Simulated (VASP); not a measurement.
# MoS2: S into a neighbouring S vacancy, part 3 of 4

Aim: the barrier for one hop in MoS2: S into a neighbouring S vacancy. The start is a cell from a database of measured crystal structures.

VASP 6.6.1; PBE, no spin polarisation; plane waves and PAW (Mo, S).

So far. Step 2 (Relax the host again, on a new basis): The run ended after 18 ionic steps, 0.003 eV below its first step, once forces and stress met EDIFFG = -0.02. Step 3 (Relax the start): The run ended after 10 ionic steps, 0.210 eV below its first step, once the forces on the free atoms met EDIFFG = -0.05.

The database entry behind the starting cell differs from later determinations by our own check (about 0.3 % long), so it need not match the best structure at ambient conditions.

## (4) Relax the end

The end state is relaxed in the same way, so that both ends share their errors.

File INCAR:

```
SYSTEM = Mo8S15
PREC = Normal
ENCUT = 280
EDIFF = 1E-05
NELM = 120
ISMEAR = 0
SIGMA = 0.05
LREAL = Auto
ALGO = Fast
GGA = PE
NBANDS = 92
LASPH = .TRUE.
LORBIT = 11
LWAVE = .FALSE.
LCHARG = .FALSE.
NCORE = 3
IBRION = 2
NSW = 60
ISIF = 2
EDIFFG = -0.05
POTIM = 0.4
MAXMIX = 40
ISYM = 0
```

File POSCAR:

```
Mo8S15
1.0
    6.3673261766      0.0000000000      0.0000000000
   -3.1836630882      5.5142662230      0.0000000000
    0.0000000000      0.0000000000     13.7636027611
Mo S
8 15
Direct
    0.3363532457      0.1711084071      0.7495676614
    0.3321507133      0.6693950218      0.7503682851
    0.8355212931      0.1654145845      0.7478467581
    0.8321792860      0.6650496677      0.7511266292
    0.1643173653      0.3274183153      0.2482632991
    0.1706754185      0.8357988110      0.2490696573
    0.6674714101      0.3349494090      0.2506806420
    0.6698841058      0.8342635953      0.2498622042
    0.3344348486      0.6704957992      0.3602974713
    0.8329576569      0.1667863565      0.3614970196
    0.8331976291      0.6643044992      0.3648214308
    0.1674856720      0.3357603226      0.8653393167
    0.1662813612      0.8301571314      0.8613677370
    0.6719722831      0.3329296815      0.8625676462
    0.6667726631      0.8326390929      0.8648064601
    0.3334648375      0.1667165357      0.3625298440
    0.3329333692      0.6629168778      0.1373994038
    0.8353550913      0.1611366977      0.1328480974
    0.8398915280      0.6759077795      0.1349773428
    0.1638062685      0.3354694977      0.6352101354
    0.1644459191      0.8320707266      0.6372048510
    0.6658975317      0.3343412022      0.6361752727
    0.6634335265      0.8321733376      0.6350507613
```

File KPOINTS:

```
Automatic mesh
0
Gamma
2 2 1
0 0 0
```

Potentials, in the order of the species: Mo and S (PBE family, release 64).

The run is started by

```console
> mpirun -np 3 vasp_std
```

What it wrote:

```text
[... set-up lines as in an earlier step ...]
 entering main loop
       N       E                     dE             d eps       ncg     rms          rms(c)
DAV:   1     0.525989953683E+03    0.52599E+03   -0.42354E+04   744   0.797E+02
DAV:   2    -0.127543743942E+03   -0.65353E+03   -0.62151E+03   952   0.205E+02
DAV:   3    -0.177859086357E+03   -0.50315E+02   -0.49662E+02   880   0.589E+01
DAV:   4    -0.179844903555E+03   -0.19858E+01   -0.19752E+01  1096   0.116E+01
DAV:   5    -0.179876948815E+03   -0.32045E-01   -0.31997E-01   952   0.170E+00    0.710E+01
RMM:   6    -0.169604368418E+03    0.10273E+02   -0.59751E+01   768   0.159E+01    0.236E+01
RMM:   7    -0.167703018637E+03    0.19013E+01   -0.10426E+01   737   0.843E+00    0.172E+01
RMM:   8    -0.167662421570E+03    0.40597E-01   -0.54665E+00   743   0.559E+00    0.392E+00
RMM:   9    -0.167541465072E+03    0.12096E+00   -0.13596E+00   769   0.303E+00    0.201E+00
RMM:  10    -0.167481124969E+03    0.60340E-01   -0.33839E-01   794   0.134E+00    0.112E+00
RMM:  11    -0.167472652293E+03    0.84727E-02   -0.96011E-02   776   0.698E-01    0.629E-01
RMM:  12    -0.167473826416E+03   -0.11741E-02   -0.36108E-02   790   0.428E-01    0.411E-01
RMM:  13    -0.167472804115E+03    0.10223E-02   -0.86310E-03   799   0.219E-01    0.194E-01
RMM:  14    -0.167473006701E+03   -0.20259E-03   -0.35851E-03   896   0.108E-01    0.110E-01
RMM:  15    -0.167472983724E+03    0.22976E-04   -0.50008E-04   780   0.521E-02    0.649E-02
RMM:  16    -0.167473037985E+03   -0.54261E-04   -0.79307E-04   744   0.662E-02    0.476E-02
RMM:  17    -0.167473017165E+03    0.20820E-04   -0.14794E-04   735   0.345E-02    0.280E-02
RMM:  18    -0.167473019564E+03   -0.23990E-05   -0.48354E-05   565   0.138E-02
   1 F= -.16747302E+03 E0= -.16747294E+03  d E =-.167473E+03
 curvature:   0.00 expect dE= 0.000E+00 dE for cont linesearch  0.000E+00
 trial: gam= 0.00000 g(F)=  0.279E+00 g(S)=  0.000E+00 ort = 0.000E+00 (trialstep = 0.100E+01)
 search vector abs. value=  0.279E+00
 bond charge predicted
       N       E                     dE             d eps       ncg     rms          rms(c)
DAV:   1    -0.167567943163E+03   -0.94926E-01   -0.22429E+01   760   0.120E+01    0.285E+00
RMM:   2    -0.167610649451E+03   -0.42706E-01   -0.56047E-01   736   0.224E+00    0.131E+00
RMM:   3    -0.167616374507E+03   -0.57251E-02   -0.10318E-01   787   0.934E-01    0.777E-01
RMM:   4    -0.167615232831E+03    0.11417E-02   -0.20905E-02   778   0.399E-01    0.401E-01
RMM:   5    -0.167614752119E+03    0.48071E-03   -0.71816E-03   762   0.215E-01    0.131E-01
RMM:   6    -0.167614756456E+03   -0.43373E-05   -0.27024E-03   867   0.115E-01    0.651E-02
RMM:   7    -0.167614750595E+03    0.58610E-05   -0.54766E-04   884   0.489E-02    0.400E-02
RMM:   8    -0.167614757154E+03   -0.65592E-05   -0.14519E-04   807   0.250E-02    0.196E-02
RMM:   9    -0.167614753033E+03    0.41215E-05   -0.32153E-05   531   0.143E-02
   2 F= -.16761475E+03 E0= -.16761474E+03  d E =-.141733E+00
[... from here on, the cycles between the ionic steps are left out ...]
   3 F= -.16761480E+03 E0= -.16761479E+03  d E =-.141778E+00
   4 F= -.16764038E+03 E0= -.16764037E+03  d E =-.255837E-01
   5 F= -.16764577E+03 E0= -.16764576E+03  d E =-.309685E-01
   6 F= -.16764582E+03 E0= -.16764581E+03  d E =-.310220E-01
   7 F= -.16764915E+03 E0= -.16764914E+03  d E =-.332668E-02
   8 F= -.16764916E+03 E0= -.16764915E+03  d E =-.333962E-02
   9 F= -.16765040E+03 E0= -.16765039E+03  d E =-.124065E-02
  10 F= -.16765050E+03 E0= -.16765049E+03  d E =-.133926E-02
 curvature:  -1.02 expect dE=-0.768E-03 dE for cont linesearch -0.159E-05
 trial: gam= 0.45243 g(F)=  0.752E-03 g(S)=  0.000E+00 ort =-0.596E-04 (trialstep = 0.121E+01)
 search vector abs. value=  0.116E-02
 bond charge predicted
       N       E                     dE             d eps       ncg     rms          rms(c)
DAV:   1    -0.167650783556E+03   -0.28394E-03   -0.10293E-01   736   0.793E-01    0.172E-01
RMM:   2    -0.167652285545E+03   -0.15020E-02   -0.70593E-03   736   0.210E-01    0.581E-01
RMM:   3    -0.167651013514E+03    0.12720E-02   -0.34528E-03   736   0.139E-01    0.636E-02
RMM:   4    -0.167651065889E+03   -0.52375E-04   -0.59918E-04   764   0.654E-02    0.367E-02
RMM:   5    -0.167651059041E+03    0.68481E-05   -0.80063E-05   727   0.275E-02
  11 F= -.16765106E+03 E0= -.16765105E+03  d E =-.560412E-03
 trial-energy change:   -0.000560  1 .order   -0.000523   -0.000881   -0.000165
 step:   1.4942(harm=  1.4942)  dis= 0.00245  next Energy=  -167.651040 (dE=-0.541E-03)
 reached required accuracy - stopping structural energy minimisation
```

Wall time 2 min (3 MPI ranks of AMD EPYC 7R43, shared host); peak memory 0.38 GiB; 6.1 min of CPU time.

From OUTCAR (step 4):

```text
 Found      4 irreducible k-points:

   NELECT =     138.0000    total number of electrons

 E-fermi :   4.1983

 k-point     1 :       0.0000    0.0000    0.0000
  band No.  band energies     occupation
    ...
     65       2.9874      2.00000
     66       2.9877      2.00000
     67       3.2194      2.00000
     68       3.7807      2.00000
     69       4.0681      1.99977
     70       4.8397      0.00000
     71       4.8420      0.00000
     72       5.6977      0.00000
     73       5.6983      0.00000
     74       5.6990      0.00000
    ...

 k-point     2 :       0.5000    0.0000    0.0000
  band No.  band energies     occupation
    ...
     65       2.9528      2.00000
     66       2.9911      2.00000
     67       2.9963      2.00000
     68       3.0754      2.00000
     69       3.4385      2.00000
     70       4.3364      0.00009
     71       4.9826      0.00000
     72       5.4731      0.00000
     73       5.5871      0.00000
     74       5.6151      0.00000
    ...

  Total       -8.7907786     -8.8093880     -1.2700724     -0.0002591      0.0079169      0.0516009
  in kB      -29.1447925    -29.2064897     -4.2107758     -0.0008592      0.0262476      0.1710767
  external PRESSURE =     -20.8540193 kB  Pullay stress =       0.0000000 kB

 POSITION                                       TOTAL-FORCE (eV/Angst)
 -----------------------------------------------------------------------------------
      1.59112      0.92058     10.31900        -0.000679      0.008115      0.005890
     -0.00218      3.67818     10.31971         0.009024     -0.002653      0.000864
      4.77502      0.91982     10.31907         0.003105     -0.001768      0.002955
      3.18295      3.67696     10.31959        -0.005602      0.000463      0.007648
      0.02808      1.82507      3.43121        -0.009299      0.003863     -0.014762
     -1.58140      4.62065      3.43242        -0.012309     -0.011945     -0.018475
      3.17136      1.82826      3.42848        -0.007235     -0.003845      0.004536
      1.59889      4.59468      3.42897         0.007708      0.006936     -0.000430
     -0.02243      3.65567      4.98732        -0.006865      0.009453     -0.020393
      4.78035      0.95443      4.98367         0.017588      0.011012      0.006321
      3.22378      3.65946      4.98394         0.002404     -0.002695      0.011004
     -0.00156      1.84018     11.88099         0.010552     -0.007834      0.004219
     -1.59416      4.59790     11.88253         0.005947     -0.001370     -0.012885
      3.18348      1.83849     11.88164        -0.001948     -0.003444     -0.008012
      1.59016      4.59591     11.88114         0.006054      0.002750      0.004279
      1.60182      0.92160      4.96834        -0.004377     -0.004016     -0.012243
      0.02067      3.68179      1.87014        -0.002430     -0.004758      0.005401
      4.78137      0.90329      1.86843         0.014446      0.010093      0.002362
      3.18147      3.68871      1.86912         0.002869     -0.010301      0.004430
     -0.00012      1.84079      8.75694        -0.008971     -0.007829      0.004272
     -1.59378      4.59728      8.75679         0.000980      0.000135      0.010848
      3.18450      1.83892      8.75657        -0.016197      0.000341      0.009614
      1.59094      4.59488      8.75725        -0.004765      0.009296      0.002558
 -----------------------------------------------------------------------------------
    total drift:                                0.017653     -0.007292     -0.003203

  FREE ENERGIE OF THE ION-ELECTRON SYSTEM (eV)
  ---------------------------------------------------
  free  energy   TOTEN  =      -167.6510590408 eV

  energy  without entropy=     -167.6510424448  energy(sigma->0) =     -167.65105074

 total charge
# of ion       s       p       d       tot
------------------------------------------
    1        0.416   0.595   4.450   5.461
    2        0.416   0.595   4.451   5.463
    3        0.416   0.595   4.451   5.462
    4        0.416   0.595   4.451   5.462
    5        0.406   0.536   4.372   5.314
    6        0.406   0.536   4.373   5.315
    7        0.406   0.536   4.373   5.315
    8        0.417   0.592   4.433   5.442
    9        1.367   2.325   0.000   3.693
   10        1.367   2.326   0.000   3.693
   11        1.367   2.326   0.000   3.693
   12        1.365   2.340   0.000   3.706
   13        1.365   2.340   0.000   3.705
   14        1.365   2.340   0.000   3.705
   15        1.365   2.340   0.000   3.705
   16        1.363   2.350   0.000   3.713
   17        1.362   2.337   0.000   3.699
   18        1.362   2.336   0.000   3.698
   19        1.362   2.336   0.000   3.698
   20        1.365   2.340   0.000   3.705
   21        1.365   2.340   0.000   3.705
   22        1.365   2.340   0.000   3.705
   23        1.365   2.340   0.000   3.705
--------------------------------------------------
tot         23.774  39.636  35.354  98.764

[... 6 parts as in an earlier step ...]

[... 4 further parts left out ...]
```

CONTCAR:

```
Mo8S15
   1.00000000000000
     6.3673261765999998    0.0000000000000000    0.0000000000000000
    -3.1836630881999999    5.5142662229999999    0.0000000000000000
     0.0000000000000000    0.0000000000000000   13.7636027610999996
  Mo              S
     8    15
Direct
     0.3333617100377948    0.1669453770571702    0.7497306897341759
     0.3331725641810746    0.6670298191816852    0.7497826388039691
     0.8333288678021364    0.1668069621300122    0.7497359985797551
     0.8332919245647159    0.6668093506930393    0.7497736240731429
     0.1698956699065095    0.3309722934885589    0.2492956046742606
     0.1706105096725006    0.8379446683889044    0.2493837494741843
     0.6638424398031880    0.3315503062058783    0.2490978015050039
     0.6677262233696527    0.8332355685092596    0.2491334561235852
     0.3279510353684067    0.6629483686603771    0.3623557804980532
     0.8373044492139146    0.1730829424583872    0.3620907545019988
     0.8381179244004006    0.6636343810888415    0.3621101841771457
     0.1666109733282161    0.3337118246656861    0.8632177345158597
     0.1665446007909477    0.8338193944307325    0.8633297209991486
     0.6666736431478820    0.3334054977242904    0.8632651739980823
     0.6664662476893151    0.8334582198681463    0.8632289861624566
     0.3351335825423052    0.1671296921753354    0.3609769750552304
     0.3370878844155257    0.6676841133129863    0.1358756642259115
     0.8328279227547258    0.1638097156102678    0.1357513456731615
     0.8341243823031034    0.6689385419889993    0.1358018527995241
     0.1668929866159237    0.3338239802092629    0.6362389020518028
     0.1665476983864025    0.8337061029377638    0.6362281215375516
     0.6668731383506568    0.3334844355020072    0.6362117887581963
     0.6664966449546903    0.8332717935124007    0.6362613785778161
```

Step by step:

```
step  energy less that of the first step (eV)  largest force (eV/Å)
   1                                   0.0000                0.7831
   2                                  -0.1417                0.3352
   3                                  -0.1418                0.3522
   4                                  -0.1674                0.1860
   5                                  -0.1727                0.2050
   6                                  -0.1728                0.2078
   7                                  -0.1761                0.0810
   8                                  -0.1761                0.0778
   9                                  -0.1774                0.0515
  10                                  -0.1775                0.0733
  11                                  -0.1780                0.0252
```

The atoms that moved most (Å):

```
atom      dx      dy      dz  length
  S9  -0.017  -0.042   0.028   0.053
 S11   0.033  -0.004  -0.037   0.050
 S18  -0.025   0.015   0.040   0.049
 S19  -0.015  -0.038   0.011   0.043
 S14  -0.035   0.003   0.010   0.037
 S10   0.008   0.035   0.008   0.036
 S17   0.011   0.026  -0.021   0.035
 S13  -0.010   0.020   0.027   0.035
```

Final coordinates:

```
Mo S
1.0
     6.36733    0.00000    0.00000
    -3.18366    5.51427    0.00000
     0.00000    0.00000   13.76360
Mo S
8 15
Cartesian
  1.5911 0.9206 10.3190
  -0.0022 3.6782 10.3197
  4.7750 0.9198 10.3191
  3.1829 3.6770 10.3196
  0.0281 1.8251 3.4312
  -1.5814 4.6206 3.4324
  3.1714 1.8283 3.4285
  1.5989 4.5947 3.4290
  -0.0224 3.6557 4.9873
  4.7804 0.9544 4.9837
  3.2238 3.6595 4.9839
  -0.0016 1.8402 11.8810
  -1.5942 4.5979 11.8825
  3.1835 1.8385 11.8816
  1.5902 4.5959 11.8811
  1.6018 0.9216 4.9683
  0.0207 3.6818 1.8701
  4.7814 0.9033 1.8684
  3.1815 3.6887 1.8691
  -0.0001 1.8408 8.7569
  -1.5938 4.5973 8.7568
  3.1845 1.8389 8.7566
  1.5909 4.5949 8.7572
```

Numbers from this step:

* electronic cycles: 81
* free energy (TOTEN): -167.6511 eV
* Fermi energy: 4.198 eV
* gap on the k-mesh: 0.2683 eV
* least direct gap on the k-mesh: 0.7716 eV

The run ended after 11 ionic steps, 0.178 eV below its first step, once the forces on the free atoms met EDIFFG = -0.05.

(Part 3 of 4 ends here.)

[Lines on the potential files, build, host, timing and source positions are cut from VASP's logs without a mark.]

[Logs are printed without paths, hosts, clocks, repeated set-up lines and the standing remarks that a program may print on its own settings, such as how far it seeks lower states.]

[Hosts, paths, dates, database ids (printed as entryN), source tags and the programs' standing remarks are cut or masked in the printed files.]

[Runs that stopped without an error message from VASP are left out.]
